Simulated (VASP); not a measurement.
ZnPt3, 4 atoms in the cell. The structure is cubic, space group Pm-3m (No. 221). The conventional cell has a = 3.899 Å, b = 3.899 Å, c = 3.899 Å, α = 90.00°, β = 90.00°, γ = 90.00°. Zn (site symmetry m-3m) is surrounded by 12 Pt at 2.76 Å. Pt (site symmetry 4/mmm) is surrounded by 4 Zn at 2.76 Å and 8 Pt at 2.76 Å. The cell comes from a database or a generator and needn't be the stable form of this composition.

- Program: VASP 6.6.1
- Task: relaxation of cell and atoms
- Functional: PBE
- Dispersion: D3(BJ)
- Potentials or basis: VASP PAW PBE potentials, release 64 (Zn, Pt)
- Cutoff: 600 eV
- k mesh: 12 × 12 × 12
- Occupations: gaussian, width 0.1 eV
- Spin: no spin polarisation
- Dipole correction: no
- Further INCAR settings: ALGO = Fast; EDIFF = 1e-06; IBRION = 2; EDIFFG = -0.01; NSW = 100; ISIF = 3

Potentials or basis: VASP PAW PBE potentials, release 64 (Zn, Pt).

Launch:

```console
$ cat potpaw_PBE.64/Zn/POTCAR potpaw_PBE.64/Pt/POTCAR > POTCAR
$ mpirun -np 1 vasp_std > vasp.out
```

Hardware: 1 thread of AMD EPYC 9R45 96-Core Processor (Zen 5), with other jobs on the host.

Question: How long does it take, and how much memory?

Answer: Run time: 3 min on 1 thread of AMD EPYC 9R45 96-Core Processor (Zen 5) (shared host), peak memory 0.27 GiB. Counts: scf iterations 39, k points 84, ion steps 4.
